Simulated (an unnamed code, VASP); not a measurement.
# C (Diamond) in two plane-wave programs, part 2 of 2

One calculation is typed for both programs; each brings its own data sets. How far apart do they land? The cell is taken from a series of runs on this material, whose earlier steps may have relaxed, scaled, displaced or heated it; both programs get it as it stands.

VASP 6.6.1 and the unnamed code.

So far. Step 2 (VASP: single point, HSE06, spin-orbit coupling): The run ends at a pressure of -7.25 GPa.

## (3) the unnamed code: single point, HSE06, spin-orbit coupling

Level of this step: the unnamed code beside VASP: Kohn-Sham DFT, plane waves, HSE06, spin-orbit coupling (unnamed code).

The unnamed code runs on its PAW fully relativistic soft_1 files.

The same cell, functional, mesh and smearing now go to the unnamed code, which takes its cutoff from its data sets.

Contents of input.yaml:

```yaml
crystal:
  lattice:
    - [0.0, 1.78337, 1.78337]
    - [1.78337, 0.0, 1.78337]
    - [1.78337, 1.78337, 0.0]
  atoms:
    - { symbol: C, position: [0.0, 0.0, 0.0] }
    - { symbol: C, position: [0.25, 0.25, 0.25] }
kpoints:
  mp_grid: { grid: [6, 6, 6] }
  band_path:
    path:
      - [0.0, 0.0, 0.0]
      - [0.5, 0.0, 0.5]
      - [0.625, 0.25, 0.625]
      - [0.375, 0.375, 0.75]
      - [0.5, 0.5, 0.5]
      - [0.5, 0.25, 0.75]
      - [0.35, 0.0, 0.35]
    npoints: 1
hamiltonian:
  xc: hse06
  pseudopotentials: { kind: paw_fr, paw: { folder: soft_1 } }
scf:
  occupations: { method: fermi_dirac, width: 0.02 }
  n_extra_bands: 8
magnetization:
  noncollinear: true
  spin_orbit: true
output:
  eigenvalues: true
```

On the command line:

```console
dft run input.yaml --threads 3 --pin off --max-ram 92160MiB --backend cuda --events-out ev --progress --plain --runs-dir out --devices 1 --max-vram 13GiB
```

Numbers of over 12 decimals in the logs are rounded to 6 here.

Output:

```text
scf.n_extra_bands = 8 over 8 filled bands (N_el = 8.0): the run solves 16 bands
GPUs: using 1 of 1 available (devices: 1).
Engine: dft, x86_64-unknown-linux-gnu
Pseudopotentials: kind: paw_fr
Pseudopotential: C, paw, valence charge 4, recommended cutoff 420 eV (normal), soft_1/C.paw
Functional definition: HSE06
  parameter a = 0.25
  parameter omega = 0.11/bohr
  exchange = pbe_x - a*pbe_x_sr(omega) + a*exact_x_sr(omega)
  correlation = pbe_c
non-collinear run that drives no moment, with spin-orbit: no starting moment large enough to seed its density (crystal.atoms[].spin), no starting occupations that ask for one, no magnetisation constraint and no magnetic field, so the semilocal B_xc is pinned to zero
device memory: the entry about to start is reckoned to put 0.7 GiB on a device that reports 41.8 GiB free (of which the cap on the GPU budget leaves the run 13.0 GiB)
GPU FFT provider: cuFFT
GPU libraries: cuBLAS 13.8.2, cuFFT 12.4.0, cuSOLVER 12.3.4
Crystal: 2 atoms, lattice volume = 11.344 Å³
Basis set: ecut = 420 eV, 229 PW (Γ)
Bands: 16, of which v1, the nominal top of the filled ones, is band 8 counted from 1 (7 counted from 0)
Symmetry: 48 space group operations + 48 with time reversal
Magnetic group: BNS 227.129 (UNI 1631), of the structure as read, at distance tolerance 2.2e-5 Å
k-points: 16 of 216
Projection manifold: j_resolved (fully-relativistic pseudo-atomic orbitals)
Non-local potential: C, projectors of the file, resolved by j, l = 0: 2, l = 1: 4, l = 2: 2
PAW form: soft (Blöchl's): semilocal exchange-correlation on the pseudo side does not see the compensation charge
PAW frozen core: C, regenerated for the run's functional, and the local potential with it (the file was generated under x = pbe(κ = 0.804, μ = 0.219515), c = pbe(β = 0.066725))
PAW one-centre angular grid: C, 110 points (default); XC on 64 Gauss nodes
Initial density: superposition of atomic densities (chi_scale 0.1, normalization cell)
Initial wavefunctions: pseudopotential atomic-orbital guess
GPU buffer pool allocated for 5832 grid points (all kernels)
GPU transforms: local potential and band sums: pruned to the plane-wave sphere, on 18×18×18
Functional: x = pbe(κ = 0.804, μ = 0.219515), c = pbe(β = 0.066725), warm-up for x = pbe(κ = 0.804, μ = 0.219515) + 0.25 (exact − pbe) at short range (hse, ω = 0.207870 Å⁻¹), c = pbe(β = 0.066725); HSE06 as pw.x's `hse` composes it (authors' and Libxc's form: `xc: wpbeh`)
SCF iter   1: F=—  HF=-502.160038 eV  |F-HF|=—  |Δ(HF+E_count)|=         —  Δρ=1.39e-1  dr2=1.55e0  dr2_m=0.00e0 (ungated)  ethr=1.00e-1  |M|=0.00e0 ∫|m|=0.00e0 μB  |m|>n=0.0e0 m-floor=0.0e0 τ_xc=0.0e0  β_m=0.30  ⟨swp⟩=3.3  Hψ=968  notcnv=0
preconditioner: auto → none  [insulator: Δε(μ)=4.794 eV  Ē_g=19.622 eV  σ=0.020 eV  W_gap=1.00  n_scr=0 (ndim 8)  ℏωp=31.2 eV  f_vac=0.000  D(μ)=0.00/eV (n_scr^D=0)]
SCF iter   2: F=—  HF=-501.793233 eV  |F-HF|=—  |Δ(HF+E_count)|=   3.67e-1  Δρ=8.89e-2  dr2=6.04e-1  dr2_m=0.00e0 (ungated)  ethr=1.94e-2  |M|=0.00e0 ∫|m|=0.00e0 μB  |m|>n=0.0e0 m-floor=0.0e0 τ_xc=0.0e0  β_m=0.55  ⟨swp⟩=2.0  Hψ=512  notcnv=0
iter 3 solved again at ethr=2.95e-5 eV; its pass at ethr=7.54e-3 eV (dr2=2.36e-3 eV) is discarded
SCF iter   3: F=—  HF=-501.605955 eV  |F-HF|=—  |Δ(HF+E_count)|=   1.87e-1  Δρ=7.65e-3  dr2=2.12e-3  dr2_m=0.00e0 (ungated)  ethr=2.95e-5  |M|=0.00e0 ∫|m|=0.00e0 μB  |m|>n=0.0e0 m-floor=0.0e0 τ_xc=0.0e0  β_m=0.72  ⟨swp⟩=3.1  Hψ=1330  notcnv=0
eigensolver tolerance schedule: the retry pair's looser diagonalisation over-reported the residual by 0.11 of it (diagonalisation noise at 0.11 of the residual, at the tolerance the schedule requests for it); recorded, not acted on — ethr = c·dr2/N_el stays at c = 1.0e-1
SCF iter   4: F=-501.606845 eV  HF=-501.606836 eV  |F-HF|=8.30e-6  |Δ(HF+E_count)|=   8.81e-4  Δρ=6.15e-4  dr2=1.30e-5  dr2_m=0.00e0 (ungated)  ethr=2.65e-5  |M|=0.00e0 ∫|m|=0.00e0 μB  |m|>n=0.0e0 m-floor=0.0e0 τ_xc=0.0e0  ⟨swp⟩=3.1  Hψ=578  notcnv=0
SCF 1 stopped early in 4 iterations: F = -501.606845 eV  dr2 = 1.30e-5
  greatest PAW one-centre occupation: 0.646 electrons in one spin orbital (limit 2), on the C atom at site 0 (counted from 0), in its partial waves of l = 0
device memory: the entry about to start is reckoned to put 1.5 GiB on a device that reports 50.6 GiB free (of which the cap on the GPU budget leaves the run 13.0 GiB)
GPU FFT provider: cuFFT
GPU libraries: cuBLAS 13.8.2, cuFFT 12.4.0, cuSOLVER 12.3.4
Projection manifold: j_resolved (fully-relativistic pseudo-atomic orbitals)
Initial density: handed on by an earlier stage of this run
Initial wavefunctions: those handed on with the density
GPU buffer pool allocated for 5832 grid points (all kernels)
GPU transforms: local potential and band sums: pruned to the plane-wave sphere, on 18×18×18
Functional: x = pbe(κ = 0.804, μ = 0.219515) + 0.25 (exact − pbe) at short range (hse, ω = 0.207870 Å⁻¹), c = pbe(β = 0.066725); HSE06 as pw.x's `hse` composes it (authors' and Libxc's form: `xc: wpbeh`)
Exchange kernel: α = 0.2500, screened, ω = 0.2079 Å⁻¹, Wigner–Seitz truncation, v(0) = 1017.7965 eV·Å³, q-mesh 6×6×6, nearest image of the exchange supercell L = 15.13 Å, pair-density grid 15×15×15, without the augmentation charges, whose exchange is taken in its separable form by FFT convolution over the k-point mesh (C's pseudopotential file has no solved pseudo-atom that serves an estimate to size it by: one that folds nothing), smooth part of the exact exchange by density-matrix convolution in up to 549.0 MiB of GPU memory as planned if the GPU has room (build and FFT work areas not counted)
Frozen-core exchange: fock
SCF iter   1: F=—  HF=-501.754655 eV  |F-HF|=—  |Δ(HF+E_count)|=         —  Δρ=1.04e-2  dr2=5.17e-3  dr2_m=0.00e0 (ungated)  ethr=1.62e-6  |M|=0.00e0 ∫|m|=0.00e0 μB  |m|>n=0.0e0 m-floor=0.0e0 τ_xc=0.0e0  β_m=0.30  ⟨swp⟩=5.5  Hψ=1246  notcnv=0
preconditioner: auto → none  [insulator: Δε(μ)=5.260 eV  Ē_g=22.201 eV  σ=0.020 eV  W_gap=1.00  n_scr=0 (ndim 8)  ℏωp=31.2 eV  f_vac=0.000  D(μ)=0.00/eV (n_scr^D=0)]
SCF iter   2: F=—  HF=-501.752253 eV  |F-HF|=—  |Δ(HF+E_count)|=   2.40e-3  Δρ=2.71e-3  dr2=3.13e-4  dr2_m=0.00e0 (ungated)  ethr=1.62e-6  |M|=0.00e0 ∫|m|=0.00e0 μB  |m|>n=0.0e0 m-floor=0.0e0 τ_xc=0.0e0  β_m=0.63  ⟨swp⟩=4.0  Hψ=892  notcnv=0
SCF iter   3: F=—  HF=-501.754051 eV  |F-HF|=—  |Δ(HF+E_count)|=   1.80e-3  Δρ=8.86e-4  dr2=2.30e-5  dr2_m=0.00e0 (ungated)  ethr=1.62e-6  |M|=0.00e0 ∫|m|=0.00e0 μB  |m|>n=0.0e0 m-floor=0.0e0 τ_xc=0.0e0  β_m=0.63  ⟨swp⟩=3.8  Hψ=792  notcnv=0
SCF iter   4: F=—  HF=-501.754048 eV  |F-HF|=—  |Δ(HF+E_count)|=   3.54e-6  Δρ=1.94e-4  dr2=1.86e-6  dr2_m=0.00e0 (ungated)  ethr=2.74e-7  |M|=0.00e0 ∫|m|=0.00e0 μB  |m|>n=0.0e0 m-floor=0.0e0 τ_xc=0.0e0  β_m=0.81  ⟨swp⟩=2.0  Hψ=384  notcnv=0
SCF iter   5: F=-501.754050 eV  HF=-501.754050 eV  |F-HF|=1.86e-9  |Δ(HF+E_count)|=   1.96e-6  Δρ=5.74e-6  dr2=8.89e-7  dr2_m=0.00e0 (ungated)  ethr=1.22e-8  |M|=0.00e0 ∫|m|=0.00e0 μB  |m|>n=0.0e0 m-floor=0.0e0 τ_xc=0.0e0  ⟨swp⟩=3.0  Hψ=476  notcnv=0
SCF 2 stopped early in 5 iterations: F = -501.754050 eV  dr2 = 8.89e-7
  greatest PAW one-centre occupation: 0.648 electrons in one spin orbital (limit 2), on the C atom at site 1 (counted from 0), in its partial waves of l = 0
hybrid outer 1: dexx = +2.004e-3 eV, tail = 1.04e-5 eV
GPU FFT provider: cuFFT
GPU libraries: cuBLAS 13.8.2, cuFFT 12.4.0, cuSOLVER 12.3.4
Projection manifold: j_resolved (fully-relativistic pseudo-atomic orbitals)
GPU buffer pool allocated for 5832 grid points (all kernels)
GPU transforms: local potential and band sums: pruned to the plane-wave sphere, on 18×18×18
Exchange kernel: α = 0.2500, screened, ω = 0.2079 Å⁻¹, Wigner–Seitz truncation, v(0) = 1017.7965 eV·Å³, q-mesh 6×6×6, nearest image of the exchange supercell L = 15.13 Å, pair-density grid 15×15×15, without the augmentation charges, whose exchange is taken in its separable form by FFT convolution over the k-point mesh (C's pseudopotential file has no solved pseudo-atom that serves an estimate to size it by: one that folds nothing), smooth part of the exact exchange by density-matrix convolution in up to 549.0 MiB of GPU memory as planned if the GPU has room (build and FFT work areas not counted)
Frozen-core exchange: fock
SCF iter   1: F=—  HF=-501.754080 eV  |F-HF|=—  |Δ(HF+E_count)|=         —  Δρ=8.53e-5  dr2=2.75e-7  dr2_m=0.00e0 (ungated)  ethr=6.48e-7  |M|=0.00e0 ∫|m|=0.00e0 μB  |m|>n=0.0e0 m-floor=0.0e0 τ_xc=0.0e0  β_m=0.30  ⟨swp⟩=3.2  Hψ=588  notcnv=0
preconditioner: auto → none  [insulator: Δε(μ)=5.323 eV  Ē_g=22.206 eV  σ=0.020 eV  W_gap=1.00  n_scr=0 (ndim 8)  ℏωp=31.2 eV  f_vac=0.000  D(μ)=0.00/eV (n_scr^D=0)]
iter 2 solved again at ethr=1.04e-10 eV; its pass at ethr=2.92e-9 eV (dr2=8.33e-9 eV) is discarded
SCF iter   2: F=-501.754080 eV  HF=-501.754080 eV  |F-HF|=6.72e-9  |Δ(HF+E_count)|=   1.02e-8  Δρ=2.12e-5  dr2=1.16e-8  dr2_m=0.00e0 (ungated)  ethr=1.04e-10  |M|=0.00e0 ∫|m|=0.00e0 μB  |m|>n=0.0e0 m-floor=0.0e0 τ_xc=0.0e0  ⟨swp⟩=2.9  Hψ=988  notcnv=0
SCF 3 converged in 2 iterations: F = -501.754080 eV  dr2 = 1.16e-8
hybrid outer 2: dexx = +1.144e-7 eV, tail = 3.16e-8 eV, Δε = 1.67e-3 eV (about 1.07e-4 eV left of the loop's levels)
device memory: the entry about to start is reckoned to put 0.3 GiB on a device that reports 36.7 GiB free (of which the cap on the GPU budget leaves the run 13.0 GiB)
NSCF: frozen V_eff on 7 k-points
hybrid SCF converged: 2 outer / 7 inner (+4 warm-up), last move |dexx| = 1.14e-7 eV, tail = 3.16e-8 eV
Magnetization: |M| = 0.0000 μB,  M = (+0.0000, +0.0000, +0.0000) μB
Absolute magnetization: 0.0000 μB (∫|m|)
  site 0: m = (+0.0000, +0.0000, +0.0000) μB, |m| = 0.0000 μB  (R = 0.64 Å)
  site 1: m = (+0.0000, +0.0000, +0.0000) μB, |m| = 0.0000 μB  (R = 0.64 Å)
Free energy (F): -501.754080 eV
Frozen-core exchange: fock
Harris-Foulkes:  -501.754080 eV  (|F-HF|=6.72e-9)
Internal energy: -501.754080 eV  (E = F + TS)
E sigma→0 (E₀):  -501.754080 eV
Fermi energy:    15.383666 eV
--- Per-component energies (eV) ---
  E_band       = 23.072092
  E_kinetic    = 179.509433
  E_local      = -108.937321  (includes V_loc(G=0)·N_el)
  E_nonlocal   = 44.790475
  E_hartree    = 26.186751
  E_xc         = -77.375210
  E_vxc        = -94.586922  (∫ρ·V_xc dr)
  E_exx        = -18.299933  (= α·E_x^exact, valence–valence)
  E_paw        = -199.632507  (= ΣΔE_a)
  E_vpaw       = -13.477010  (= ΣTr[D̂ρ^β])
  E_aug_tail   = 0.000043  (compensation charges beyond the density's cutoff)
  E_ewald      = -347.961363
  E_core_change = -0.034448  (= ΣΔE_core)
  E_smearing   = -0.000000  (= −TS)
  E_closure    = -0.000000  (closes the sum)
  Σ components = -501.754080   (vs F -501.754080, Δ=-1.14e-13)
--- Band table (eV; the first three rows and the last of 16) ---
  k-point 0: bands = [... 4 lower, 12.7308, 12.7308, 12.7308, 12.7308, 19.6992, 19.6992, 19.7113, 19.7113, ... 4 higher]
  k-point 1: bands = [... 4 lower, 11.6255, 11.6255, 11.6343, 11.6343, 21.1437, 21.1437, 21.1521, 21.1521, ... 4 higher]
  k-point 2: bands = [... 4 lower, 10.1912, 10.1912, 10.1997, 10.1997, 22.5825, 22.5825, 22.5900, 22.5900, ... 4 higher]
  k-point 15: bands = [... 4 lower, 4.2368, 4.2368, 4.2394, 4.2394, 22.3538, 22.3538, 22.3554, 22.3554, ... 4 higher]
```

Elapsed: 21 s, on 1 × NVIDIA H100 80GB HBM3 (shared by up to 6 runs) with 3 threads of AMD EPYC 7R13 (Zen 3), shared host; peak memory 1.1 GiB.

The column dr2 measures how far the density is from self-consistency, as an energy; F and HF (Harris–Foulkes) agree once it is small.

## (4) Differences

Known differences besides the potentials themselves: spin-orbit coupling enters by fully relativistic files in the unnamed code and inside the spheres in VASP; exact exchange at q = 0 is treated differently, which shows on coarse meshes; VASP keeps PBE cores, the unnamed code makes them for the functional; the cutoff is 420 eV in the unnamed code and 520 eV in VASP; VASP takes a coarser grid for exact exchange (PRECFOCK = Fast). Total energies have different zeros and are not compared.

Both answers:

```csv
quantity,unnamed code,VASP,difference
gap on the k mesh (eV),5.323,5.314,+0.009
```

A gap on the mesh is an upper bound, since the band edges may lie between its points.

## (5) Outcome

| Item | Value |
| --- | --- |
| difference in gap on the k mesh (single point, HSE06, spin-orbit coupling) | 0.0095 eV |

In words: The difference in gap on the k mesh is 0.0095 eV (single point, HSE06, spin-orbit coupling), within the 0.08 eV picked in this series as the mark of a large difference. How closely two codes agree says nothing of how well the functional describes the real material.

[Lines on the potential files, build, host, timing and source positions are cut from VASP's logs without a mark.]

[Logs are printed without paths, hosts, clocks, repeated set-up lines and the standing remarks that a program may print on its own settings, such as how far it seeks lower states.]

[Hosts, paths, dates, database ids (printed as entryN), source tags and the programs' standing remarks are cut or masked in the printed files.]

[VASP runs that did not converge can be left out without a line of their own.]
